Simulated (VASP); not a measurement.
# Si (Cm) in VASP: notebook

The runs below take Si through single point, with PBE.

Everything below comes from runs of VASP 6.6.1. Logs are shortened: lines on timing, memory, paths and dates and some standing lists are left out, and cuts for length are marked.

### 1 The cell of the first run

It takes space group Cm (No. 8, monoclinic). The conventional cell has a = 6.636 Å, b = 3.831 Å, c = 6.333 Å, α = 90.00°, β = 90.00°, γ = 90.00°. Si (site symmetry m) has 1 Si at 1.69 Å within 2.2 Å. Within 3.1 Å of Si (site symmetry m) lie 4 Si at 2.35 to 2.37 Å. Si (site symmetry m) has 4 Si at 2.35 to 2.73 Å within 3.1 Å. Within 2.2 Å of Si (site symmetry m) lie 1 Si at 1.69 Å.

### 2 Single point, PBE (atom 1 (Si) moved by (+0.600, -0.300) A along y and z)

INCAR

```
  PREC = Accurate
  ENCUT = 520
  EDIFF = 1E-6
  ISMEAR = 0
  SIGMA = 0.05
  LREAL = False
  LASPH = True
  NELM = 80
  ALGO = Normal
  ISIF = 2
  LWAVE = False
  LCHARG = False
  GGA = PE
  NBANDS = 16
```

KPOINTS

```
Automatic mesh
0
Gamma
  12 12 6
```

POSCAR

```
Si
1.0
    3.8313174605      0.0000000000      0.0000000000
   -1.9156587303      3.3180182508      0.0000000000
    0.0000000000      0.0000000000      6.3326220002
Si
4
Direct
    0.4237487492      0.8474974984      0.0156357581
    0.6666666667      0.3333333333      0.5630095000
    0.3333333333      0.6666666667      0.4369905000
    0.6666666667      0.3333333333      0.9369905000
```

Potentials or basis: VASP PAW PBE potentials, release 64 (Si).

The run is started by

```bash
cat potpaw_PBE.64/Si/POTCAR > POTCAR
mpirun -np 1 vasp_std > vasp.out
```

OUTCAR:

```text
PREC = Accurate
   ENCUT = 520
   EDIFF = 1E-6
   ISMEAR = 0
   LREAL = False
   LASPH = True
   NELM = 80
   ISIF = 2
   GGA = PE

 ion  position               nearest neighbor table
   1  0.424  0.847  0.016-   4 1.69   4 2.61   4 2.61   3 2.73
   2  0.667  0.333  0.563-   3 2.35   3 2.35   3 2.35   4 2.37
   3  0.333  0.667  0.437-   2 2.35   2 2.35   2 2.35   1 2.73
   4  0.667  0.333  0.937-   1 1.69   2 2.37   1 2.61   1 2.61

  LATTYP: Found a hexagonal cell.
 ALAT       =     3.8313174605
 C/A-ratio  =     1.6528575524

  Lattice vectors:

 A1 = (   3.8313174605,   0.0000000000,   0.0000000000)
 A2 = (  -1.9156587303,   3.3180182508,   0.0000000000)
 A3 = (   0.0000000000,   0.0000000000,   6.3326220002)

Analysis of symmetry for initial positions (statically):
=====================================================================
 Subroutine PRICEL returns:
 Original cell was already a primitive cell.

 Routine SETGRP: Setting up the symmetry group for a
 hexagonal supercell.

 Subroutine GETGRP returns: Found  2 space group operations
 (whereof  2 operations were pure point group operations)
 out of a pool of 24 trial point group operations.

The static configuration has the point symmetry C_1h.

Analysis of symmetry for dynamics (positions and initial velocities):
=====================================================================
 Subroutine PRICEL returns:
 Original cell was already a primitive cell.

 Routine SETGRP: Setting up the symmetry group for a
 hexagonal supercell.

 Subroutine GETGRP returns: Found  2 space group operations
 (whereof  2 operations were pure point group operations)
 out of a pool of 24 trial point group operations.

The dynamic configuration has the point symmetry C_1h.

 Subroutine INISYM returns: Found  2 space group operations
 (whereof  2 operations are pure point group operations),
 and found     1 'primitive' translations

----------------------------------------------------------------------------------------

                                     Primitive cell

  volume of cell :      80.5027

  direct lattice vectors                    reciprocal lattice vectors
     3.831317461  0.000000000  0.000000000     0.261006823  0.150692360  0.000000000
    -1.915658730  3.318018251  0.000000000     0.000000000  0.301384720  0.000000000
     0.000000000  0.000000000  6.332622000     0.000000000  0.000000000  0.157912473

  length of vectors
     3.831317461  3.831317461  6.332622000     0.301384720  0.301384720  0.157912473

  position of ions in fractional coordinates (direct lattice)
     0.423748749  0.847497498  0.015635758
     0.666666667  0.333333333  0.563009500
     0.333333333  0.666666667  0.436990500
     0.666666667  0.333333333  0.936990500

  ion indices of the primitive-cell ions
   primitive index   ion index
                 1           1
                 2           2
                 3           3
                 4           4

----------------------------------------------------------------------------------------

 KPOINTS: Automatic mesh

Automatic generation of k-mesh.
 Grid dimensions read from file:
 generate k-points for:   12   12    6

 Generating k-lattice:

  Cartesian coordinates                     Fractional coordinates (reciprocal lattice)
     0.021750569  0.012557697  0.000000000     0.083333333  0.000000000  0.000000000
     0.000000000  0.025115393  0.000000000     0.000000000  0.083333333  0.000000000
     0.000000000  0.000000000  0.026318745     0.000000000  0.000000000  0.166666667

  Length of vectors
     0.025115393  0.025115393  0.026318745

  Shift w.r.t. Gamma in fractional coordinates (k-lattice)
     0.000000000  0.000000000  0.000000000

 Subroutine IBZKPT returns following result:
 ===========================================

 Found    242 irreducible k-points:

 Following reciprocal coordinates:
            Coordinates               Weight
  0.000000  0.000000  0.000000      1.000000
  0.083333  0.000000  0.000000      4.000000
  0.000000  0.083333  0.000000      2.000000
  0.166667  0.000000  0.000000      4.000000
  0.000000  0.166667  0.000000      2.000000
  0.250000  0.000000  0.000000      4.000000
[... 16 lines left out ...]
 -0.083333  0.416667  0.000000      4.000000
 -0.416667  0.333333  0.000000      4.000000
 [... further k-points ...]
   k-points           NKPTS =    242   k-points in BZ     NKDIM =    242   number of bands    NBANDS=     16
   number of dos      NEDOS =    301   number of ions     NIONS =      4
   total plane-waves  NPLWV =  37632
   dimension x,y,z NGX =    28 NGY =   28 NGZ =   48
   dimension x,y,z NGXF=    56 NGYF=   56 NGZF=   96
   ions per type =               4
   NGX,Y,Z   is equivalent  to a cutoff of  12.15, 12.15, 12.60 a.u.
   NGXF,Y,Z  is equivalent  to a cutoff of  24.30, 24.30, 25.20 a.u.
 SYSTEM =  unknown system
   PREC   = accura    normal or accurate (medium, high low for compatibility)
   ISTART =      0    job   : 0-new  1-cont  2-samecut
   ICHARG =      2    charge: 1-file 2-atom 10-const
   ISPIN  =      1    spin polarized calculation?
   LNONCOLLINEAR =      F non collinear calculations
   LSORBIT =      F    spin-orbit coupling
   LASPH  =      T    aspherical Exc in radial PAW
   ENCUT  =  520.0 eV  38.22 Ry    6.18 a.u.   7.12  7.12 11.77*2*pi/ulx,y,z
   NELM   =     80;   NELMIN=  2; NELMDL= -5     # of ELM steps
   EDIFF  = 0.1E-05   stopping-criterion for ELM
   LREAL  =      F    real-space projection
   EDIFFG = 0.1E-04   stopping-criterion for IOM
   NSW    =      0    number of steps for IOM
   IBRION =     -1    ionic relax: 0-MD 1-quasi-New 2-CG
   NFREE  =      0    steps in history (QN), initial steepest desc. (CG)
   ISIF   =      2    stress and relaxation
   ISYM   =      2    0-nonsym 1-usesym 2-fastsym
   POTIM  = 0.5000    time-step for ionic-motion
   TEBEG  =    0.0;   TEEND  =   0.0 temperature during run
   PSTRESS=    0.0 pullay stress
   NELECT =      16.0000    total number of electrons
   NUPDOWN=      -1.0000    fix difference up-down
   EMIN   =  10.00;   EMAX   =-10.00  energy-range for DOS
   EFERMI =   0.00;   METHOD = LEGACY
   ISMEAR =     0;   SIGMA  =   0.05  broadening in eV -4-tet -1-fermi 0-gaus
   EFERMI_NEDOS =   21; number of points for ismear=-14 and -15
   IALGO  =     38    algorithm
   IMIX   =      4    mixing-type and parameters
     AMIX     =   0.40;   BMIX     =  1.00
     AMIX_MAG =   1.60;   BMIX_MAG =  1.00
  volume/ion in A,a.u.               =      20.13       135.81
  Fermi-wavevector in a.u.,A,eV,Ry     =   0.955384  1.805414 12.418837  0.912759
  Thomas-Fermi vector in A             =   2.084217
   LORBIT       =      0    0 simple, 1 ext, 2 COOP (PROOUT), +10 PAW based schemes
   GGA     = PE    functional components
   LHFCALC =     F    Hartree Fock is set to
   AEXX    =    0.0000 exact exchange contribution
   IVDW    =     0    specifies the selected vdW correction
   LEPSILON=     F    determine dielectric tensor
   LRPA    =     F    only Hartree local field effects (RPA)
 non-spin polarized calculation
 Gauss-broadening in eV      SIGMA  =   0.05
  energy-cutoff  :      520.00
  volume of cell :       80.50
 maximum number of plane-waves:      2208
   NGX = 15   NGY = 15   NGZ = 23

 number of electron      15.9999999 magnetization

 Free energy of the ion-electron system (eV)
  ---------------------------------------------------
  ext. energy  EPLUGINS =         0.00000000
  ---------------------------------------------------
  free energy    TOTEN  =       -15.93418867 eV

  energy without entropy =      -15.93352727  energy(sigma->0) =      -15.93385797

 E-fermi :   5.6223     XC(G=0):  -9.3843

 val. band max:        5.6207243571   @ k =   0.1667   0.0833   0.0000
 cond. band min:       5.6323121636   @ k =   0.0833   0.0833   0.1667
 fundamental gap:      0.0115878065
 Fermi energy:         5.6222769600

 k-point     1 :       0.0000    0.0000    0.0000
  band No.  band energies     occupation
      1      -6.5724      2.00000
      2      -4.3800      2.00000
      3      -0.8053      2.00000
      4       3.2538      2.00000
      5       4.8949      2.00000
      6       5.2000      2.00000
[... 8 lines left out ...]
     15      11.4999      0.00000
     16      11.9225      0.00000

 k-point     2 :       0.0833    0.0000    0.0000
  band No.  band energies     occupation
      1      -6.4998      2.00000
      2      -4.3043      2.00000
      3      -0.7534      2.00000
      4       2.9814      2.00000
      5       4.2273      2.00000
      6       5.0063      2.00000
[... 8 lines left out ...]
     15      11.4937      0.00000
     16      11.7557      0.00000

 k-point     3 :       0.0000    0.0833    0.0000
  band No.  band energies     occupation
      1      -6.4925      2.00000
      2      -4.3029      2.00000
      3      -0.7525      2.00000
      4       2.7386      2.00000
      5       4.6077      2.00000
      6       4.6534      2.00000
[... 8 lines left out ...]
     15      11.1046      0.00000
     16      11.4509      0.00000

 k-point     4 :       0.1667    0.0000    0.0000
  band No.  band energies     occupation
      1      -6.2866      2.00000
      2      -4.0805      2.00000
      3      -0.6207      2.00000
      4       2.2097      2.00000
      5       3.3028      2.00000
      6       4.4651      2.00000
[... 8 lines left out ...]
     15      10.9871      0.00000
     16      11.9289      0.00000
[... 324 lines left out ...]
 k-point    22 :       0.3333    0.0833    0.0000
  band No.  band energies     occupation
      1      -5.2390      2.00000
      2      -2.9606      2.00000
      3      -1.1935      2.00000
      4       0.8742      2.00000
      5       1.1073      2.00000
      6       2.6755      2.00000
[... 8 lines left out ...]
     15      12.6441      0.00000
     16      13.2704      0.00000

 k-point    23 :      -0.0833    0.4167    0.0000
  band No.  band energies     occupation
      1      -5.0111      2.00000
      2      -3.1225      2.00000
      3      -1.3492      2.00000
      4       0.3527      2.00000
      5       1.3696      2.00000
      6       2.6813      2.00000
[... 8 lines left out ...]
     15      12.2127      0.00000
     16      12.3532      0.00000

 k-point    24 :      -0.4167    0.3333    0.0000
  band No.  band energies     occupation
      1      -5.2925      2.00000
      2      -2.9316      2.00000
      3      -1.1304      2.00000
      4       0.9622      2.00000
      5       1.1618      2.00000
      6       2.6229      2.00000
[... 8 lines left out ...]
     15      12.8435      0.00000
     16      13.2258      0.00000

 [... further k-points ...]

------------------------ aborting loop because EDIFF is reached ----------------------------------------

  FORCE on cell =-STRESS in cart. coord.  units (eV):
  Direction    XX          YY          ZZ          XY          YZ          ZX
  --------------------------------------------------------------------------------------
  -------------------------------------------------------------------------------------
  Total       -1.4678007     30.6434088      1.0949572     -0.0000000     -9.0682853      0.0000000
  in kB      -29.2123965    609.8698772     21.7920075     -0.0000000   -180.4784210      0.0000000
  external PRESSURE =     200.8164961 kB  Pullay stress =       0.0000000 kB

 VOLUME and BASIS-vectors are now :
 -----------------------------------------------------------------------------
  energy-cutoff  :      520.00
  volume of cell :       80.50
      direct lattice vectors                 reciprocal lattice vectors
     3.831317461  0.000000000  0.000000000     0.261006823  0.150692360  0.000000000
    -1.915658730  3.318018251  0.000000000     0.000000000  0.301384720  0.000000000
     0.000000000  0.000000000  6.332622000     0.000000000  0.000000000  0.157912473

 POSITION                                       TOTAL-FORCE (eV/Angst)
 -----------------------------------------------------------------------------------
     -0.00000      2.81201      0.09902         0.000000    -22.397810      7.875672
      1.91566      1.10601      3.56533         0.000000     -0.121705     -0.381886
     -0.00000      2.21201      2.76730        -0.000000      0.528950     -1.069753
      1.91566      1.10601      5.93361        -0.000000     21.990565     -6.424034
 -----------------------------------------------------------------------------------
    total drift:                                0.000000      0.000066     -0.000008

  FREE ENERGIE OF THE ION-ELECTRON SYSTEM (eV)
  ---------------------------------------------------
  free  energy   TOTEN  =       -15.9341886734 eV

  energy  without entropy=      -15.9335272719  energy(sigma->0) =      -15.93385797
```

It took 6.1 min on 1 thread of Intel Xeon 8259CL, shared host; peak memory 0.34 GiB.

Results:

```yaml
Free_energy: -15.9342 eV
Pressure: 20.1 GPa
Largest_force: 23.742 eV/Å
Band_gap_on_the_k_mesh: zero (bands 8 and 9 overlap by 0.95 eV)
```

Forces on the atoms (eV/Å):
```
Si    0.000 -22.398   7.876
Si    0.000  -0.122  -0.382
Si    0.000   0.529  -1.070
Si    0.000  21.991  -6.424
```

Caveat: the cell differs from its parent crystal (atom 1 (Si) moved by (+0.600, -0.300) A along y and z); the cell stands under pressure; forces of over 1 eV/Å act on the atoms, so gaps and moduli don't describe the material at rest.

[end of part 1 of 2]
